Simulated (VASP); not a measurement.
# SbAs (R-3m) in VASP: further runs

Runs on SbAs. Level: PBEsol. Tasks: single point.

Everything below comes from runs of VASP 6.6.1. Logs are shortened: lines on timing, memory, paths and dates and some standing lists are left out, and cuts for length are marked.

**1. The cell of the first run**

It takes space group R-3m (No. 166, trigonal). Conventional cell: a = 4.227 Å, b = 4.227 Å, c = 11.108 Å, α = 90.00°, β = 90.00°, γ = 120.00°. Sb (site symmetry -3m) has 6 As at 3.06 Å as nearest neighbours. Around As (site symmetry -3m) lie 6 Sb at 3.06 Å.

Measurements of this composition are mostly on another form, of space group No. 160.

**2. Single point, PBEsol (strain +0.050 along x and y, +0.025 along z, atoms carried along)**

INCAR

```
PREC = Accurate
ENCUT = 520
EDIFF = 1E-6
ISMEAR = 0
SIGMA = 0.15
LREAL = F
LASPH = T
NELM = 60
ALGO = Normal
ISIF = 2
LWAVE = F
LCHARG = F
GGA = PS
NBANDS = 12
```

KPOINTS

```
Automatic mesh
0
Gamma
  12 12 12
```

POSCAR

```
SbAs
1.0
    2.1133863035      1.2201641512      3.7026382500
   -2.1133863035      1.2201641512      3.7026382500
    0.0000000000     -2.4403283025      3.7026382500
Sb As
1 1
Direct
    0.5000000000      0.5000000000      0.5000000000
    0.0000000000      0.0000000000      0.0000000000
```

Potentials or basis: VASP PAW PBE potentials, release 64 (Sb, As).

Run with:

```sh
cat potpaw_PBE.64/Sb/POTCAR potpaw_PBE.64/As/POTCAR > POTCAR
mpirun -np 1 vasp_std > vasp.out
```

OUTCAR:

```text
PREC = Accurate
   ENCUT = 520
   EDIFF = 1E-6
   ISMEAR = 0
   LREAL = F
   LASPH = T
   NELM = 60
   ISIF = 2
   GGA = PS

 ion  position               nearest neighbor table
   1  0.500  0.500  0.500-   2 3.06   2 3.06   2 3.06   2 3.06   2 3.06   2 3.06
   2  0.000  0.000  0.000-   1 3.06   1 3.06   1 3.06   1 3.06   1 3.06   1 3.06

  LATTYP: Found a trigonal (rhomboedric) cell.
 ALAT       =     4.4344934586
 COS(alpha) =     0.5457449799

  Lattice vectors:

 A1 = (   2.1133863035,   1.2201641512,   3.7026382500)
 A2 = (  -2.1133863035,   1.2201641512,   3.7026382500)
 A3 = (   0.0000000000,  -2.4403283025,   3.7026382500)

Analysis of symmetry for initial positions (statically):
=====================================================================
 Subroutine PRICEL returns:
 Original cell was already a primitive cell.

 Routine SETGRP: Setting up the symmetry group for a
 trigonal (rhombohedral) supercell.

 Subroutine GETGRP returns: Found 12 space group operations
 (whereof 12 operations were pure point group operations)
 out of a pool of 12 trial point group operations.

The static configuration has the point symmetry D_3d.

Analysis of symmetry for dynamics (positions and initial velocities):
=====================================================================
 Subroutine PRICEL returns:
 Original cell was already a primitive cell.

 Routine SETGRP: Setting up the symmetry group for a
 trigonal (rhombohedral) supercell.

 Subroutine GETGRP returns: Found 12 space group operations
 (whereof 12 operations were pure point group operations)
 out of a pool of 12 trial point group operations.

The dynamic configuration has the point symmetry D_3d.

 Subroutine INISYM returns: Found 12 space group operations
 (whereof 12 operations are pure point group operations),
 and found     1 'primitive' translations

----------------------------------------------------------------------------------------

                                     Primitive cell

  volume of cell :      57.2875

  direct lattice vectors                    reciprocal lattice vectors
     2.113386304  1.220164151  3.702638250     0.236587130  0.136593643  0.090025898
    -2.113386304  1.220164151  3.702638250    -0.236587130  0.136593643  0.090025898
     0.000000000 -2.440328303  3.702638250     0.000000000 -0.273187286  0.090025898

  length of vectors
     4.434493459  4.434493459  4.434493459     0.287638585  0.287638585  0.287638585

  position of ions in fractional coordinates (direct lattice)
     0.500000000  0.500000000  0.500000000
     0.000000000  0.000000000  0.000000000

  ion indices of the primitive-cell ions
   primitive index   ion index
                 1           1
                 2           2

----------------------------------------------------------------------------------------

 KPOINTS: Automatic mesh

Automatic generation of k-mesh.
 Grid dimensions read from file:
 generate k-points for:   12   12   12

 Generating k-lattice:

  Cartesian coordinates                     Fractional coordinates (reciprocal lattice)
     0.019715594  0.011382804  0.007502158     0.083333333 -0.000000000  0.000000000
    -0.019715594  0.011382804  0.007502158    -0.000000000  0.083333333  0.000000000
     0.000000000 -0.022765607  0.007502158     0.000000000  0.000000000  0.083333333

  Length of vectors
     0.023969882  0.023969882  0.023969882

  Shift w.r.t. Gamma in fractional coordinates (k-lattice)
     0.000000000  0.000000000  0.000000000

 Subroutine IBZKPT returns following result:
 ===========================================

 Found    189 irreducible k-points:

 Following reciprocal coordinates:
            Coordinates               Weight
  0.000000  0.000000  0.000000      1.000000
  0.083333 -0.000000  0.000000      6.000000
  0.166667 -0.000000  0.000000      6.000000
  0.250000 -0.000000  0.000000      6.000000
  0.333333 -0.000000  0.000000      6.000000
  0.416667 -0.000000  0.000000      6.000000
[... 16 lines left out ...]
  0.500000  0.166667  0.000000     12.000000
 -0.416667  0.166667  0.000000     12.000000
 [... further k-points ...]
   k-points           NKPTS =    189   k-points in BZ     NKDIM =    189   number of bands    NBANDS=     12
   number of dos      NEDOS =    301   number of ions     NIONS =      2
   total plane-waves  NPLWV =  46656
   dimension x,y,z NGX =    36 NGY =   36 NGZ =   36
   dimension x,y,z NGXF=    72 NGYF=   72 NGZF=   72
   ions per type =               1   1
   NGX,Y,Z   is equivalent  to a cutoff of  13.50, 13.50, 13.50 a.u.
   NGXF,Y,Z  is equivalent  to a cutoff of  26.99, 26.99, 26.99 a.u.
 SYSTEM =  unknown system
   PREC   = accura    normal or accurate (medium, high low for compatibility)
   ISTART =      0    job   : 0-new  1-cont  2-samecut
   ICHARG =      2    charge: 1-file 2-atom 10-const
   ISPIN  =      1    spin polarized calculation?
   LNONCOLLINEAR =      F non collinear calculations
   LSORBIT =      F    spin-orbit coupling
   LASPH  =      T    aspherical Exc in radial PAW
   ENCUT  =  520.0 eV  38.22 Ry    6.18 a.u.   8.25  8.25  8.25*2*pi/ulx,y,z
   NELM   =     60;   NELMIN=  2; NELMDL= -5     # of ELM steps
   EDIFF  = 0.1E-05   stopping-criterion for ELM
   LREAL  =      F    real-space projection
   EDIFFG = 0.1E-04   stopping-criterion for IOM
   NSW    =      0    number of steps for IOM
   IBRION =     -1    ionic relax: 0-MD 1-quasi-New 2-CG
   NFREE  =      0    steps in history (QN), initial steepest desc. (CG)
   ISIF   =      2    stress and relaxation
   ISYM   =      2    0-nonsym 1-usesym 2-fastsym
   POTIM  = 0.5000    time-step for ionic-motion
   TEBEG  =    0.0;   TEEND  =   0.0 temperature during run
   PSTRESS=    0.0 pullay stress
   NELECT =      10.0000    total number of electrons
   NUPDOWN=      -1.0000    fix difference up-down
   EMIN   =  10.00;   EMAX   =-10.00  energy-range for DOS
   EFERMI =   0.00;   METHOD = LEGACY
   ISMEAR =     0;   SIGMA  =   0.15  broadening in eV -4-tet -1-fermi 0-gaus
   EFERMI_NEDOS =   21; number of points for ismear=-14 and -15
   IALGO  =     38    algorithm
   IMIX   =      4    mixing-type and parameters
     AMIX     =   0.40;   BMIX     =  1.00
     AMIX_MAG =   1.60;   BMIX_MAG =  1.00
  volume/ion in A,a.u.               =      28.64       193.30
  Fermi-wavevector in a.u.,A,eV,Ry     =   0.914931  1.728969 11.389416  0.837098
  Thomas-Fermi vector in A             =   2.039614
   LORBIT       =      0    0 simple, 1 ext, 2 COOP (PROOUT), +10 PAW based schemes
   GGA     = PS    functional components
   LHFCALC =     F    Hartree Fock is set to
   AEXX    =    0.0000 exact exchange contribution
   IVDW    =     0    specifies the selected vdW correction
   LEPSILON=     F    determine dielectric tensor
   LRPA    =     F    only Hartree local field effects (RPA)
 non-spin polarized calculation
 Gauss-broadening in eV      SIGMA  =   0.15
  energy-cutoff  :      520.00
  volume of cell :       57.29
 maximum number of plane-waves:      1554
 NGX is ok and might be reduce to    36
   NGX = 17   NGY = 17   NGZ = 17

 number of electron      10.0000000 magnetization

 Free energy of the ion-electron system (eV)
  ---------------------------------------------------
  ext. energy  EPLUGINS =         0.00000000
  ---------------------------------------------------
  free energy    TOTEN  =        -9.28670621 eV

  energy without entropy =       -9.27433530  energy(sigma->0) =       -9.28052076

 E-fermi :   4.8679     XC(G=0):  -9.4937

 val. band max:        4.8668659738   @ k =  -0.4167   0.5000   0.4167
 cond. band min:       4.8714669639   @ k =  -0.2500   0.0833   0.0833
 fundamental gap:      0.0046009900
 Fermi energy:         4.8678671971

 k-point     1 :       0.0000    0.0000    0.0000
  band No.  band energies     occupation
      1      -7.5908      2.00000
      2      -0.8865      2.00000
      3       2.9377      2.00000
      4       3.6978      2.00000
      5       3.6978      2.00000
      6       8.0419      0.00000
      7       8.0419      0.00000
      8       8.3541      0.00000
      9       9.8979      0.00000
     10      10.7124      0.00000
     11      10.7124      0.00000
     12      12.4599      0.00000

 k-point     2 :       0.0833   -0.0000    0.0000
  band No.  band energies     occupation
      1      -7.5190      2.00000
      2      -1.0949      2.00000
      3       2.9889      2.00000
      4       3.7021      2.00000
      5       3.7339      2.00000
      6       7.7238      0.00000
      7       7.7451      0.00000
      8       8.0230      0.00000
      9      10.0754      0.00000
     10      10.5495      0.00000
     11      10.8763      0.00000
     12      12.8826      0.00000

 k-point     3 :       0.1667   -0.0000    0.0000
  band No.  band energies     occupation
      1      -7.3056      2.00000
      2      -1.6475      2.00000
      3       3.1034      2.00000
      4       3.7247      2.00000
      5       3.8399      2.00000
      6       7.0077      0.00000
      7       7.0854      0.00000
      8       7.3259      0.00000
      9      10.4365      0.00000
     10      10.5797      0.00000
     11      11.3481      0.00000
     12      13.9255      0.00000
[... 286 lines left out ...]
 k-point    23 :       0.5000    0.1667    0.0000
  band No.  band energies     occupation
      1      -5.6465      2.00000
      2      -4.0722      2.00000
      3       2.1475      2.00000
      4       2.7145      2.00000
      5       3.1563      2.00000
      6       6.1808      0.00000
      7       6.6763      0.00000
      8       7.6155      0.00000
      9      11.4435      0.00000
     10      13.4679      0.00000
     11      14.5695      0.00000
     12      15.1561      0.00000

 k-point    24 :      -0.4167    0.1667    0.0000
  band No.  band energies     occupation
      1      -5.5017      2.00000
      2      -4.2509      2.00000
      3       1.8825      2.00000
      4       3.0996      2.00000
      5       3.4516      2.00000
      6       5.6554      0.00000
      7       6.1441      0.00000
      8       8.0352      0.00000
      9      12.2048      0.00000
     10      12.8639      0.00000
     11      13.7755      0.00000
     12      15.6674      0.00000

 [... further k-points ...]
[... 5 lines left out ...]
  --------------------------------------------------------------------------------------
  -------------------------------------------------------------------------------------
  Total       -2.9265488     -2.9265488     -3.9512585      0.0000000      0.0000000      0.0000000
  in kB      -81.8477352    -81.8477352   -110.5061220      0.0000000      0.0000000      0.0000000
  external PRESSURE =     -91.4005308 kB  Pullay stress =       0.0000000 kB

 VOLUME and BASIS-vectors are now :
 -----------------------------------------------------------------------------
  energy-cutoff  :      520.00
  volume of cell :       57.29
      direct lattice vectors                 reciprocal lattice vectors
     2.113386304  1.220164151  3.702638250     0.236587130  0.136593643  0.090025898
    -2.113386304  1.220164151  3.702638250    -0.236587130  0.136593643  0.090025898
     0.000000000 -2.440328303  3.702638250     0.000000000 -0.273187286  0.090025898

 POSITION                                       TOTAL-FORCE (eV/Angst)
 -----------------------------------------------------------------------------------
      0.00000     -0.00000      5.55396         0.000000     -0.000000     -0.000000
      0.00000      0.00000      0.00000        -0.000000      0.000000      0.000000
 -----------------------------------------------------------------------------------
    total drift:                                0.000000     -0.000000      0.000000

  FREE ENERGIE OF THE ION-ELECTRON SYSTEM (eV)
  ---------------------------------------------------
  free  energy   TOTEN  =        -9.2867062105 eV

  energy  without entropy=       -9.2743353029  energy(sigma->0) =       -9.28052076
```

Run time: 2.1 min. Hardware: 1 thread of Intel Xeon Platinum 8488C (Sapphire Rapids), shared host; peak memory 0.3 GiB.

What came out:

```
Free energy            : -9.2867 eV
Pressure               : -9.1 GPa
Band gap on the k mesh : none (metal or under the smearing width)
```

Caveat: the PAW data sets were made with another functional, which shifts forces and pressure a little. The run has no spin-orbit coupling, so splittings on Sb are missing.

**3. Single point, PBEsol (strain +0.050 along x and y, +0.050 along z, atoms carried along)**

INCAR

```
SYSTEM = SbAs
PREC     = Accurate       ! precision mode
ENCUT    = 520            ! plane-wave cutoff, eV
EDIFF    = 1E-7           ! SCF threshold, eV
ISMEAR   = 0              ! smearing method
SIGMA    = 0.15           ! smearing width, eV
LREAL    = .FALSE.        ! projectors in reciprocal space
LASPH    = .TRUE.         ! aspherical terms in the spheres
NELM     = 100            ! most SCF steps
ALGO     = Normal         ! electronic algorithm
ISIF     = 2              ! what is computed and relaxed
LWAVE    = .FALSE.        ! write WAVECAR
LCHARG   = .FALSE.        ! write CHGCAR
GGA      = PS             ! functional
NBANDS   = 12             ! bands
```

KPOINTS

```
regular mesh
0
G
  12 12 12
  0 0 0
```

POSCAR

```
SbAs
1.0
    2.1133863035      1.2201641512      3.7929465000
   -2.1133863035      1.2201641512      3.7929465000
    0.0000000000     -2.4403283025      3.7929465000
Sb As
1 1
Direct
    0.5000000000      0.5000000000      0.5000000000
    0.0000000000      0.0000000000      0.0000000000
```

Potentials or basis: VASP PAW PBE potentials, release 64 (Sb, As).

Run with:

```sh
cat potpaw_PBE.64/Sb/POTCAR potpaw_PBE.64/As/POTCAR > POTCAR
mpirun -np 1 vasp_std > vasp.out
```

OUTCAR:

```text
SYSTEM = SbAs
   PREC = Accurate
   ENCUT = 520
   EDIFF = 1E-7
   ISMEAR = 0
   LREAL = .FALSE.
   LASPH = .TRUE.
   NELM = 100
   ISIF = 2
   GGA = PS

 ion  position               nearest neighbor table
   1  0.500  0.500  0.500-   2 3.09   2 3.09   2 3.09   2 3.09   2 3.09   2 3.09
   2  0.000  0.000  0.000-   1 3.09   1 3.09   1 3.09   1 3.09   1 3.09   1 3.09

  LATTYP: Found a trigonal (rhomboedric) cell.
 ALAT       =     4.5101713244
 COS(alpha) =     0.5608613182

  Lattice vectors:

 A1 = (   2.1133863035,   1.2201641512,   3.7929465000)
 A2 = (  -2.1133863035,   1.2201641512,   3.7929465000)
[... 540 lines left out ...]
      9      11.8189      0.00000
     10      12.7075      0.00000
     11      13.6158      0.00000
     12      15.1117      0.00000

 [... further k-points ...]
[... 5 lines left out ...]
  --------------------------------------------------------------------------------------
  -------------------------------------------------------------------------------------
  Total       -3.1410110     -3.1410110     -4.5572553      0.0000000      0.0000000      0.0000000
  in kB      -85.7541060    -85.7541061   -124.4196054      0.0000000      0.0000000      0.0000000
  external PRESSURE =     -98.6426058 kB  Pullay stress =       0.0000000 kB

 VOLUME and BASIS-vectors are now :
 -----------------------------------------------------------------------------
  energy-cutoff  :      520.00
  volume of cell :       58.68
      direct lattice vectors                 reciprocal lattice vectors
     2.113386304  1.220164151  3.792946500     0.236587130  0.136593643  0.087882424
    -2.113386304  1.220164151  3.792946500    -0.236587130  0.136593643  0.087882424
     0.000000000 -2.440328303  3.792946500     0.000000000 -0.273187286  0.087882424

 POSITION                                       TOTAL-FORCE (eV/Angst)
 -----------------------------------------------------------------------------------
      0.00000     -0.00000      5.68942         0.000000      0.000000     -0.000000
      0.00000      0.00000      0.00000        -0.000000     -0.000000      0.000000
 -----------------------------------------------------------------------------------
    total drift:                                0.000000     -0.000000      0.000000

  FREE ENERGIE OF THE ION-ELECTRON SYSTEM (eV)
  ---------------------------------------------------
  free  energy   TOTEN  =        -9.1841911963 eV

  energy  without entropy=       -9.1718847603  energy(sigma->0) =       -9.17803798
```

OSZICAR:

```text
N       E                     dE             d eps       ncg     rms          rms(c)
DAV:   1     0.236850887318E+02    0.23685E+02   -0.37828E+03  4536   0.672E+02
DAV:   2    -0.765750567952E+01   -0.31343E+02   -0.30297E+02  6152   0.100E+02
DAV:   3    -0.925267149645E+01   -0.15952E+01   -0.15722E+01  5580   0.217E+01
DAV:   4    -0.926583175507E+01   -0.13160E-01   -0.13153E-01  5320   0.235E+00
DAV:   5    -0.926594645801E+01   -0.11470E-03   -0.11470E-03  5536   0.246E-01    0.221E+00
DAV:   6    -0.918587095450E+01    0.80076E-01   -0.56297E-01  4916   0.197E+00    0.126E+00
DAV:   7    -0.918485093397E+01    0.10200E-02   -0.25317E-02  5384   0.821E-01    0.615E-01
DAV:   8    -0.918421234757E+01    0.63859E-03   -0.47677E-03  5084   0.339E-01    0.836E-02
DAV:   9    -0.918418243027E+01    0.29917E-04   -0.74284E-04  5524   0.941E-02    0.463E-02
DAV:  10    -0.918419181085E+01   -0.93806E-05   -0.79285E-05  4964   0.468E-02    0.739E-03
DAV:  11    -0.918419159467E+01    0.21618E-06   -0.38678E-06  5664   0.904E-03    0.411E-03
DAV:  12    -0.918419121408E+01    0.38059E-06   -0.46321E-07  5256   0.326E-03    0.667E-04
DAV:  13    -0.918419119626E+01    0.17821E-07   -0.57096E-08  2948   0.116E-03
   1 F= -.91841912E+01 E0= -.91780380E+01  d E =-.123064E-01
```

stdout:

```text
POSCAR found type information on POSCAR SbAs
 POSCAR found :  2 types and       2 ions
 scaLAPACK will be used
 -----------------------------------------------------------------------------
|                                                                             |
|                                                                             |
|     You enforced a specific xc type in the INCAR file but a different       |
|     I HOPE YOU KNOW WHAT YOU ARE DOING!                                     |
|                                                                             |
 -----------------------------------------------------------------------------

 LDA part: xc-table for (Slater+PW92), standard interpolation
 POSCAR, INCAR and KPOINTS ok, starting setup
 FFT: planning ... GRIDC
 FFT: planning ... GRID_SOFT
 FFT: planning ... GRID
 WAVECAR not read
 entering main loop
```

Wall time 2.5 min (1 thread of Intel Xeon Platinum 8488C (Sapphire Rapids), shared host); peak memory 0.31 GiB.

Results:

| Property | Result |
| --- | --- |
| Free energy | -9.1842 eV |
| Pressure | -9.9 GPa |
| Band gap on the k mesh | none (metal or under the smearing width) |

Stress tensor (GPa, compression positive):
```
 -8.58   0.00   0.00
  0.00  -8.58   0.00
  0.00   0.00 -12.44
```

Caveat: the PAW data sets were made with another functional, which shifts forces and pressure a little. Spin-orbit coupling is left out, which matters for the levels of Sb.
